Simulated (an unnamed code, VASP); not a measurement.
# Cross-check of CaSe (Fm-3m) between VASP and the unnamed code

Aim: how closely do two programs agree when they are given the same cell, functional and k mesh? The cell is taken from a series of runs on this material, whose earlier steps may have relaxed, scaled, displaced or heated it; both programs get it as it stands.

Calculated with the unnamed code; plane waves, with VASP 6.6.1 beside it; HSE06.

### 1. The structure

It takes space group Fm-3m (No. 225, cubic). The conventional cell has a = 5.869 Å, b = 5.869 Å, c = 5.869 Å, α = 90.00°, β = 90.00°, γ = 90.00°. Nearest to Ca lie 6 Se at 2.93 Å. Se has 6 Ca at 2.93 Å nearest. Farther neighbours and most contacts between anions are not listed.

As a file:

```xyz
2
Lattice="0.0000 2.9346 2.9346 2.9346 0.0000 2.9346 2.9346 2.9346 0.0000" Properties=species:S:1:pos:R:3 pbc="T T T"
Ca    0.0000    0.0000    0.0000
Se    2.9346    2.9346    2.9346
```

### 2. VASP: single point, HSE06

A single point takes one fixed geometry, so differences don't come from the geometry; what else differs is listed under the comparison.

Lines of VASP's logs that name or quote its potential files are left out.

The run reads the wave functions of an earlier VASP run, which isn't shown here.

File INCAR:

```
SYSTEM = CaSe
PREC = Accurate
ENCUT = 400
EDIFF = 1E-06
NELM = 100
ISMEAR = -1
SIGMA = 0.01
LREAL = .FALSE.
ALGO = Normal
LHFCALC = .TRUE.
AEXX = 0.25
GGA = PE
HFSCREEN = 0.208
LASPH = .TRUE.
NBANDS = 14
PRECFOCK = Fast
LORBIT = 11
LWAVE = .FALSE.
LCHARG = .FALSE.
KPAR = 8
ISIF = 2
```

File POSCAR:

```
CaSe
1.0
    0.0000000000      2.9346487945      2.9346487945
    2.9346487945      0.0000000000      2.9346487945
    2.9346487945      2.9346487945      0.0000000000
Ca Se
1 1
Direct
    0.0000000000      0.0000000000      0.0000000000
    0.5000000000      0.5000000000      0.5000000000
```

File KPOINTS:

```
Automatic mesh
0
Gamma
6 6 6
0 0 0
```

The projector-augmented-wave data sets are Ca_sv and Se (PBE family, release 64).

Run with:

```console
mpirun -np 8 vasp_std
```

Numbers of over 12 decimals in the logs are rounded to 6 here.

What it wrote:

```text
[banner, memory and clock lines left out]
running    8 mpi-ranks, on    1 nodes
 distrk:  each k-point on    1 cores,    8 groups
 distr:  one band on    1 cores,    1 groups

 POSCAR found type information on POSCAR CaSe
 POSCAR found :  2 types and       2 ions
|                                                                             |
|           W    W    AA    RRRRR   N    N  II  N    N   GGGG   !!!           |
|           W    W   A  A   R    R  NN   N  II  NN   N  G    G  !!!           |
|           W    W  A    A  R    R  N N  N  II  N N  N  G       !!!           |
|           W WW W  AAAAAA  RRRRR   N  N N  II  N  N N  G  GGG   !            |
|           WW  WW  A    A  R   R   N   NN  II  N   NN  G    G                |
|           W    W  A    A  R    R  N    N  II  N    N   GGGG   !!!           |
|                                                                             |
|     For optimal performance we recommend to set                             |
|       NCORE = 2 up to number-of-cores-per-socket                            |
|     NCORE specifies how many cores store one orbital (NPAR=cpu/NCORE).      |
|     This setting can greatly improve the performance of VASP for DFT.       |
|     The default, NCORE=1 might be grossly inefficient on modern             |
|     multi-core architectures or massively parallel machines. Do your        |
|     Unfortunately you need to use the default for GW and RPA                |
|     calculations (for HF NCORE is supported but not extensively tested      |
|     yet).                                                                   |
|                                                                             |

 LDA part: xc-table for (Slater+PW92), standard interpolation
 found WAVECAR, reading the header
 POSCAR, INCAR and KPOINTS ok, starting setup
 FFT: planning ... GRIDC
 FFT: planning ... GRID_SOFT
 FFT: planning ... GRID
 reading WAVECAR
 the WAVECAR file was read successfully
 initial charge from wavefunction
 entering main loop
       N       E                     dE             d eps       ncg     rms          rms(c)
DAV:   1    -0.106757429832E+02   -0.10676E+02   -0.29937E-01   526   0.444E+00    0.177E+00
DAV:   2    -0.106771642205E+02   -0.14212E-02   -0.18621E-02   544   0.118E+00    0.117E+00
DAV:   3    -0.106749726497E+02    0.21916E-02   -0.22272E-03   580   0.435E-01    0.706E-01
DAV:   4    -0.106745094448E+02    0.46320E-03   -0.73984E-04   648   0.215E-01    0.412E-01
DAV:   5    -0.106743785380E+02    0.13091E-03   -0.12768E-04   636   0.834E-02    0.230E-01
DAV:   6    -0.106743279596E+02    0.50578E-04   -0.27980E-05   590   0.344E-02    0.124E-01
DAV:   7    -0.106743113824E+02    0.16577E-04   -0.79982E-06   600   0.187E-02    0.653E-02
DAV:   8    -0.106743061483E+02    0.52341E-05   -0.26067E-06   538   0.115E-02    0.337E-02
DAV:   9    -0.106743046616E+02    0.14867E-05   -0.81335E-07   386   0.711E-03    0.176E-02
DAV:  10    -0.106743043733E+02    0.28825E-06   -0.44974E-07   314   0.549E-03
   1 F= -.10674304E+02 E0= -.10674304E+02  d E =-.358031E-11
```

OUTCAR, selected parts (step 2):

```text
ion  position               nearest neighbor table
   1  0.000  0.000  0.000-   2 2.93   2 2.93   2 2.93   2 2.93   2 2.93   2 2.93
   2  0.500  0.500  0.500-   1 2.93   1 2.93   1 2.93   1 2.93   1 2.93   1 2.93

  LATTYP: Found a face centered cubic cell.
 ALAT       =     5.8692975890

 Subroutine GETGRP returns: Found 48 space group operations
 (whereof 48 operations were pure point group operations)

The static configuration has the point symmetry O_h .

 Found     16 irreducible k-points:

   k-points           NKPTS =     16   k-points in BZ     NKDIM =    216   number of bands    NBANDS=     14

   dimension x,y,z NGX =    28 NGY =   28 NGZ =   28
   dimension x,y,z NGXF=    56 NGYF=   56 NGZF=   56

   ENCUT  =  400.0 eV  29.40 Ry    5.42 a.u.   6.77  6.77  6.77*2*pi/ulx,y,z

   NELECT =      16.0000    total number of electrons

 k-points in reciprocal lattice and weights: Automatic mesh
   0.00000000  0.00000000  0.00000000       0.005
   0.16666667  0.00000000  0.00000000       0.037
   0.33333333  0.00000000  0.00000000       0.037
   0.50000000  0.00000000  0.00000000       0.019
   0.16666667  0.16666667  0.00000000       0.028
   0.33333333  0.16666667  0.00000000       0.111
   0.50000000  0.16666667  0.00000000       0.111
  -0.33333333  0.16666667  0.00000000       0.111
  -0.16666667  0.16666667  0.00000000       0.056
[...]
-0.33333333  0.33333333  0.16666667       0.111
  -0.33333333  0.50000000  0.16666667       0.056

  exchange ACFDT corr.  =         0.00000000  see jH, gK, PRB 81, 115126

 average (electrostatic) potential at core
       1 -41.0447       2 -50.2371

 E-fermi :   2.2487

 k-point     1 :       0.0000    0.0000    0.0000
  band No.  band energies     occupation
    ...
      4     -20.2301      2.00000
      5     -10.9613      2.00000
      6       2.0360      2.00000
      7       2.0360      2.00000
      8       2.0360      2.00000
      9       6.4673      0.00000
     10       6.9548      0.00000
     11       6.9548      0.00000
     12       6.9548      0.00000
     13       7.6238      0.00000
    ...

 k-point     2 :       0.1667    0.0000    0.0000
  band No.  band energies     occupation
    ...
      4     -20.2318      2.00000
      5     -10.7670      2.00000
      6       0.7652      2.00000
      7       1.6250      2.00000
      8       1.6250      2.00000
      9       6.7903      0.00000
     10       7.3725      0.00000
     11       7.3725      0.00000
     12       8.0570      0.00000
     13       8.3851      0.00000
    ...

 k-point     3 :       0.3333    0.0000    0.0000
  band No.  band energies     occupation
    ...
      4     -20.2352      2.00000
      5     -10.3433      2.00000
      6      -0.9422      2.00000
      7       0.9903      2.00000
      8       0.9903      2.00000
      9       7.0272      0.00000
     10       8.3632      0.00000
     11       8.3632      0.00000
     12       9.5784      0.00000
     13      10.0300      0.00000
    ...

  Total        0.6601030      0.6601030      0.6601030      0.0000000     -0.0000000      0.0000000
  in kB       20.9229981     20.9229981     20.9229981      0.0000000     -0.0000000      0.0000000
  external PRESSURE =      20.9229981 kB  Pullay stress =       0.0000000 kB

  energy-cutoff  :      400.00
  volume of cell :       50.55
      direct lattice vectors                 reciprocal lattice vectors
     0.000000000  2.934648795  2.934648795    -0.170378139  0.170378139  0.170378139
     2.934648795  0.000000000  2.934648795     0.170378139 -0.170378139  0.170378139
     2.934648795  2.934648795  0.000000000     0.170378139  0.170378139 -0.170378139

 POSITION                                       TOTAL-FORCE (eV/Angst)
 -----------------------------------------------------------------------------------
      0.00000      0.00000      0.00000         0.000000     -0.000000      0.000000
      2.93465      2.93465      2.93465        -0.000000      0.000000     -0.000000
 -----------------------------------------------------------------------------------
    total drift:                               -0.000001     -0.000001     -0.000001

  FREE ENERGIE OF THE ION-ELECTRON SYSTEM (eV)
  ---------------------------------------------------
  free  energy   TOTEN  =       -10.6743043733 eV

  energy  without entropy=      -10.6743043733  energy(sigma->0) =      -10.67430437

 total charge
# of ion       s       p       d       tot
------------------------------------------
    1        2.031   5.861   0.209   8.101
    2        1.440   2.563   0.005   4.008
--------------------------------------------------
tot          3.471   8.424   0.214  12.109

[... 3 further parts left out ...]
```

The run ends at a pressure of 2.09 GPa.

(Part 1 of 2 ends here.)

[Lines on the potential files, build, host, timing and source positions are cut from VASP's logs without a mark.]

[Logs are printed without paths, hosts, clocks, repeated set-up lines and the standing remarks that a program may print on its own settings, such as how far it seeks lower states.]

[Hosts, paths, dates, database ids (printed as entryN), source tags and the programs' standing remarks are cut or masked in the printed files.]

[VASP runs that did not converge can be left out without a line of their own.]
